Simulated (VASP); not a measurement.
# CuPd (Pm-3m) in VASP: notebook, part 2 of 2

VASP 6.6.1. Earlier steps stand in the parts before.

**3. Relaxation of the atoms, r2SCAN**

This run uses another cell than the first one, of 13.53 Å³/atom.

Contents of POSCAR:

```
CuPd
1.0
    3.0020583700      0.0000000000      0.0000000000
    0.0000000000      3.0020583700      0.0000000000
    0.0000000000      0.0000000000      3.0020583700
Cu Pd
1 1
Direct
    0.0000000000      0.0000000000      0.0000000000
    0.5000000000      0.5000000000      0.5000000000
```

Contents of INCAR.step1:

```
  ALGO = Normal
  EDIFF = 1E-4
  ENCUT = 520
  GGA = PE
  ISMEAR = -1
  LASPH = T
  LCHARG = F
  LREAL = F
  LWAVE = T
  NELM = 60
  PREC = Accurate
  SIGMA = 0.1
```

Contents of INCAR.step2:

```
  ALGO = Normal
  EDIFF = 1E-6
  EDIFFG = -0.01
  ENCUT = 520
  IBRION = 2
  ISIF = 2
  ISMEAR = -1
  ISTART = 1
  LASPH = T
  LCHARG = F
  LMIXTAU = T
  LREAL = F
  LWAVE = F
  METAGGA = R2SCAN
  NELM = 60
  NSW = 50
  PREC = Accurate
  SIGMA = 0.1
```

Contents of KPOINTS:

```
k-points
0
Gamma
  11 11 11
```

Potentials or basis: VASP PAW PBE potentials, release 64 (Cu, Pd).

The run is started by

```
> cat potpaw_PBE.64/Cu/POTCAR potpaw_PBE.64/Pd/POTCAR > POTCAR
> cp INCAR.step1 INCAR
> mpirun -np 1 vasp_std > vasp.out
> cp INCAR.step2 INCAR
> mpirun -np 1 vasp_std > vasp.out
```

OUTCAR:

```text
EDIFF = 1E-6
   EDIFFG = -0.01
   ENCUT = 520
   IBRION = 2
   ISIF = 2
   ISMEAR = -1
   ISTART = 1
   LASPH = T
   LREAL = F
   METAGGA = R2SCAN
   NELM = 60
   NSW = 50
   PREC = Accurate

 ion  position               nearest neighbor table
   1  0.000  0.000  0.000-   2 2.60   2 2.60   2 2.60   2 2.60   2 2.60   2 2.60   2 2.60   2 2.60

   2  0.500  0.500  0.500-   1 2.60   1 2.60   1 2.60   1 2.60   1 2.60   1 2.60   1 2.60   1 2.60

  LATTYP: Found a simple cubic cell.
 ALAT       =     3.0020583700

  Lattice vectors:

 A1 = (   3.0020583700,   0.0000000000,   0.0000000000)
 A2 = (   0.0000000000,   3.0020583700,   0.0000000000)
 A3 = (   0.0000000000,   0.0000000000,   3.0020583700)

Analysis of symmetry for initial positions (statically):
=====================================================================
 Subroutine PRICEL returns:
 Original cell was already a primitive cell.

 Routine SETGRP: Setting up the symmetry group for a
 simple cubic supercell.

 Subroutine GETGRP returns: Found 48 space group operations
 (whereof 48 operations were pure point group operations)
 out of a pool of 48 trial point group operations.

The static configuration has the point symmetry O_h .

Analysis of symmetry for dynamics (positions and initial velocities):
=====================================================================
 Subroutine PRICEL returns:
 Original cell was already a primitive cell.

 Routine SETGRP: Setting up the symmetry group for a
 simple cubic supercell.

 Subroutine GETGRP returns: Found 48 space group operations
 (whereof 48 operations were pure point group operations)
 out of a pool of 48 trial point group operations.

The dynamic configuration has the point symmetry O_h .

 Subroutine INISYM returns: Found 48 space group operations
 (whereof 48 operations are pure point group operations),
 and found     1 'primitive' translations

----------------------------------------------------------------------------------------

                                     Primitive cell

  volume of cell :      27.0556

  direct lattice vectors                    reciprocal lattice vectors
     3.002058370  0.000000000  0.000000000     0.333104782  0.000000000  0.000000000
     0.000000000  3.002058370  0.000000000     0.000000000  0.333104782  0.000000000
     0.000000000  0.000000000  3.002058370     0.000000000  0.000000000  0.333104782

  length of vectors
     3.002058370  3.002058370  3.002058370     0.333104782  0.333104782  0.333104782

  position of ions in fractional coordinates (direct lattice)
     0.000000000  0.000000000  0.000000000
     0.500000000  0.500000000  0.500000000

  ion indices of the primitive-cell ions
   primitive index   ion index
                 1           1
                 2           2

----------------------------------------------------------------------------------------

 KPOINTS: k-points

Automatic generation of k-mesh.
 Grid dimensions read from file:
 generate k-points for:   11   11   11

 Generating k-lattice:

  Cartesian coordinates                     Fractional coordinates (reciprocal lattice)
     0.030282253  0.000000000  0.000000000     0.090909091  0.000000000  0.000000000
     0.000000000  0.030282253  0.000000000     0.000000000  0.090909091  0.000000000
     0.000000000  0.000000000  0.030282253     0.000000000  0.000000000  0.090909091

  Length of vectors
[... 42 lines left out ...]
   ions per type =               1   1
   NGX,Y,Z   is equivalent  to a cutoff of  13.29, 13.29, 13.29 a.u.
   NGXF,Y,Z  is equivalent  to a cutoff of  26.58, 26.58, 26.58 a.u.
 SYSTEM =  unknown system
   PREC   = accura    normal or accurate (medium, high low for compatibility)
   ISTART =      1    job   : 0-new  1-cont  2-samecut
   ICHARG =      0    charge: 1-file 2-atom 10-const
   ISPIN  =      1    spin polarized calculation?
   LNONCOLLINEAR =      F non collinear calculations
   LSORBIT =      F    spin-orbit coupling
   LASPH  =      T    aspherical Exc in radial PAW
   ENCUT  =  520.0 eV  38.22 Ry    6.18 a.u.   5.58  5.58  5.58*2*pi/ulx,y,z
   NELM   =     60;   NELMIN=  2; NELMDL=  0     # of ELM steps
   EDIFF  = 0.1E-05   stopping-criterion for ELM
   LREAL  =      F    real-space projection
   EDIFFG = -.1E-01   stopping-criterion for IOM
   NSW    =     50    number of steps for IOM
   IBRION =      2    ionic relax: 0-MD 1-quasi-New 2-CG
   NFREE  =      1    steps in history (QN), initial steepest desc. (CG)
   ISIF   =      2    stress and relaxation
   ISYM   =      2    0-nonsym 1-usesym 2-fastsym
   POTIM  = 0.5000    time-step for ionic-motion
   TEBEG  =    0.0;   TEEND  =   0.0 temperature during run
   PSTRESS=    0.0 pullay stress
   NELECT =      21.0000    total number of electrons
   NUPDOWN=      -1.0000    fix difference up-down
   EMIN   =  10.00;   EMAX   =-10.00  energy-range for DOS
   EFERMI =   0.00;   METHOD = LEGACY
   ISMEAR =    -1;   SIGMA  =   0.10  broadening in eV -4-tet -1-fermi 0-gaus
   EFERMI_NEDOS =   21; number of points for ismear=-14 and -15
   IALGO  =     38    algorithm
   IMIX   =      4    mixing-type and parameters
     AMIX     =   0.40;   BMIX     =  1.00
     AMIX_MAG =   1.60;   BMIX_MAG =  1.00
  volume/ion in A,a.u.               =      13.53        91.29
  Fermi-wavevector in a.u.,A,eV,Ry     =   1.504511  2.843114 30.797527  2.263554
  Thomas-Fermi vector in A             =   2.615481
   LORBIT       =      0    0 simple, 1 ext, 2 COOP (PROOUT), +10 PAW based schemes
   METAGGA = R2SCAN    functional components
   LHFCALC =     F    Hartree Fock is set to
   AEXX    =    0.0000 exact exchange contribution
   IVDW    =     0    specifies the selected vdW correction
   LEPSILON=     F    determine dielectric tensor
   LRPA    =     F    only Hartree local field effects (RPA)
 conjugate gradient relaxation of ions
 non-spin polarized calculation
  energy-cutoff  :      520.00
  volume of cell :       27.06
 maximum number of plane-waves:       740
 NGX is ok and might be reduce to    24
   NGX = 11   NGY = 11   NGZ = 11

 number of electron      21.0000017 magnetization

 Free energy of the ion-electron system (eV)
  ---------------------------------------------------
  ext. energy  EPLUGINS =         0.00000000
  ---------------------------------------------------
  free energy    TOTEN  =       -34.05096754 eV

  energy without entropy =      -34.00962563  energy(sigma->0) =      -34.03029658

 E-fermi :   8.0399     XC(G=0): -13.7904

 val. band max:        7.9856589461   @ k =   0.4545   0.1818   0.0909
 cond. band min:       8.0901939308   @ k =   0.3636   0.3636   0.0909
 fundamental gap:      0.1045349847
 Fermi energy:         8.0398697013

 k-point     1 :       0.0000    0.0000    0.0000
  band No.  band energies     occupation
      1       0.1995      2.00000
      2       3.4122      2.00000
      3       3.4122      2.00000
      4       5.5312      2.00000
      5       5.5312      2.00000
      6       5.5312      2.00000
      7       6.8129      1.99999
      8       6.8129      1.99999
      9       7.8117      1.81469
     10       7.8117      1.81469
     11       7.8117      1.81469
     12      17.4111      0.00000
     13      17.4111      0.00000
     14      17.4111      0.00000
[... 377 lines left out ...]
      1       1.8395      2.00000
      2       4.0576      2.00000
      3       4.1201      2.00000
      4       5.3317      2.00000
      5       5.3747      2.00000
      6       6.2011      2.00000
      7       6.3584      2.00000
      8       6.4125      2.00000
      9       6.8886      1.99998
     10       6.9824      1.99995
     11       7.6061      1.97420
     12      12.7349      0.00000
     13      18.8560      0.00000
     14      18.8974      0.00000

 [... further k-points ...]

------------------------ aborting loop because EDIFF is reached ----------------------------------------

  FORCE on cell =-STRESS in cart. coord.  units (eV):
  Direction    XX          YY          ZZ          XY          YZ          ZX
  --------------------------------------------------------------------------------------
  -------------------------------------------------------------------------------------
  Total       -0.4874019     -0.4874019     -0.4874019      0.0000000      0.0000000     -0.0000000
  in kB      -28.8629319    -28.8629319    -28.8629319      0.0000000      0.0000000     -0.0000000
  external PRESSURE =     -28.8629319 kB  Pullay stress =       0.0000000 kB

 VOLUME and BASIS-vectors are now :
 -----------------------------------------------------------------------------
  energy-cutoff  :      520.00
  volume of cell :       27.06
      direct lattice vectors                 reciprocal lattice vectors
     3.002058370  0.000000000  0.000000000     0.333104782  0.000000000  0.000000000
     0.000000000  3.002058370  0.000000000     0.000000000  0.333104782  0.000000000
     0.000000000  0.000000000  3.002058370     0.000000000  0.000000000  0.333104782

 POSITION                                       TOTAL-FORCE (eV/Angst)
 -----------------------------------------------------------------------------------
      0.00000      0.00000      0.00000         0.000000      0.000000      0.000000
      1.50103      1.50103      1.50103         0.000000      0.000000      0.000000
 -----------------------------------------------------------------------------------
    total drift:                                0.000000      0.000000     -0.000000

  FREE ENERGIE OF THE ION-ELECTRON SYSTEM (eV)
  ---------------------------------------------------
  free  energy   TOTEN  =       -34.0509675385 eV

  energy  without entropy=      -34.0096256253  energy(sigma->0) =      -34.03029658

 reached required accuracy - stopping structural energy minimisation
```

OSZICAR.step1:

```text
N       E                     dE             d eps       ncg     rms          rms(c)
DAV:   1     0.124588546027E+03    0.12459E+03   -0.10506E+04  1638   0.211E+03
DAV:   2    -0.520620769022E+01   -0.12979E+03   -0.12396E+03  1610   0.338E+02
DAV:   3    -0.104687532896E+02   -0.52625E+01   -0.51029E+01  1876   0.804E+01
DAV:   4    -0.105360189307E+02   -0.67266E-01   -0.67197E-01  1724   0.795E+00
DAV:   5    -0.105389460624E+02   -0.29271E-02   -0.29270E-02  2308   0.184E+00    0.124E+01
DAV:   6    -0.116613134878E+02   -0.11224E+01   -0.29895E+01  1592   0.207E+02    0.101E+01
DAV:   7    -0.923868473447E+01    0.24226E+01   -0.67231E+00  1972   0.107E+02    0.234E+00
DAV:   8    -0.921236677850E+01    0.26318E-01   -0.47812E-01  2152   0.191E+01    0.169E+00
DAV:   9    -0.920594609609E+01    0.64207E-02   -0.90685E-03  1792   0.112E+00    0.318E-01
DAV:  10    -0.920466179673E+01    0.12843E-02   -0.98111E-03  1904   0.483E+00    0.106E-01
DAV:  11    -0.920454560908E+01    0.11619E-03   -0.81418E-04  2094   0.108E+00    0.256E-02
DAV:  12    -0.920453708526E+01    0.85238E-05   -0.21523E-05   862   0.202E-01
   1 F= -.92045371E+01 E0= -.91810944E+01  d E =-.468854E-01
```

Wall time 86 s (1 thread of Oxide Virtual Turin-like, shared host); peak memory 0.12 GiB.

Results:

- Free energy: -34.0510 eV
- Pressure after relaxing: -2.9 GPa
- Band gap on the k mesh: zero (an odd number of electrons rules out a gap without spin polarisation)

Final structure:
```yaml
crystal:
  lattice:
    - [3.00206, 0.00000, 0.00000]
    - [0.00000, 3.00206, 0.00000]
    - [0.00000, 0.00000, 3.00206]
  atoms:
    - { symbol: Cu, position: [0.00000, 0.00000, 0.00000] }
    - { symbol: Pd, position: [0.50000, 0.50000, 0.50000] }
```

Caveat: the relaxation stopped at its first step, so nothing moved; the PAW data sets were made with another functional, which shifts forces and pressure a little.

**4. Relaxation of the atoms, r2SCAN**

This run uses another cell than the first one, of 13.79 Å³/atom.

Contents of POSCAR:

```
CuPd
1.0
    3.0215528000      0.0000000000      0.0000000000
    0.0000000000      3.0215528000      0.0000000000
    0.0000000000      0.0000000000      3.0215528000
Cu Pd
1 1
Direct
    0.0000000000      0.0000000000      0.0000000000
    0.5000000000      0.5000000000      0.5000000000
```

Contents of INCAR.step1:

```
PREC = Accurate
ENCUT = 520
ISMEAR = -1
SIGMA = 0.1
LREAL = F
LASPH = T
NELM = 60
GGA = PE
ALGO = Normal
EDIFF = 1E-4
LWAVE = T
LCHARG = F
```

Contents of INCAR.step2:

```
PREC = Accurate
ENCUT = 520
EDIFF = 1E-6
ISMEAR = -1
SIGMA = 0.1
LREAL = F
LASPH = T
NELM = 60
ALGO = Normal
ISIF = 2
LWAVE = F
LCHARG = F
METAGGA = R2SCAN
LMIXTAU = T
IBRION = 2
NSW = 50
EDIFFG = -0.01
ISTART = 1
```

Contents of KPOINTS:

```
regular mesh
0
Gamma
  11 11 11
```

The run is started by

```
> cat potpaw_PBE.64/Cu/POTCAR potpaw_PBE.64/Pd/POTCAR > POTCAR
> cp INCAR.step1 INCAR
> mpirun -np 1 vasp_std > vasp.out
> cp INCAR.step2 INCAR
> mpirun -np 1 vasp_std > vasp.out
```

It took 74 s on 1 thread of Oxide Virtual Turin-like, shared host; peak memory 0.12 GiB.

Results (log left out):

| Quantity | Value |
| --- | --- |
| Free energy | -34.0366 eV |
| Pressure after relaxing | -5.8 GPa |
| Band gap on the k mesh | zero (an odd number of electrons rules out a gap without spin polarisation) |

Final structure:
```
Cu Pd
1.0
     3.02155    0.00000    0.00000
     0.00000    3.02155    0.00000
     0.00000    0.00000    3.02155
Cu Pd
1 1
Direct
  0.00000 0.00000 0.00000
  0.50000 0.50000 0.50000
```

Levels at points of the mesh, in eV from the Fermi level:
```tsv
k point	band 9	band 10	band 11	band 12	band 13	band 14
(0.00, 0.00, 0.00)	-0.23	-0.23	-0.23	9.28	9.28	9.28
```

Caveat: the relaxation stopped at its first step, so nothing moved; the PAW data sets were made with another functional, which shifts forces and pressure a little.

**5. Summary**

```csv
cell,gap on the mesh (eV),pressure (GPa)
"atoms relaxed from a = 2.982 Å, 2 atoms",none,0.4
"atoms relaxed from a = 3.002 Å, 2 atoms",none,-2.9
"atoms relaxed from a = 3.022 Å, 2 atoms",none,-5.8
```

Alike in all rows: task relaxation of the atoms; level r2SCAN; potentials or basis VASP PAW PBE potentials, release 64 (Cu, Pd); no spin polarisation; k mesh 11 × 11 × 11; cutoff (eV) 520; smearing fermi-dirac 0.1 eV.

Caveats: the relaxation stopped at its first step, so nothing moved; the PAW data sets were made with another functional, which shifts forces and pressure a little.

Absolute energies hang on the potentials; compare differences alone.

The gap in the log of VASP goes by the Fermi energy; the results here count the filled bands.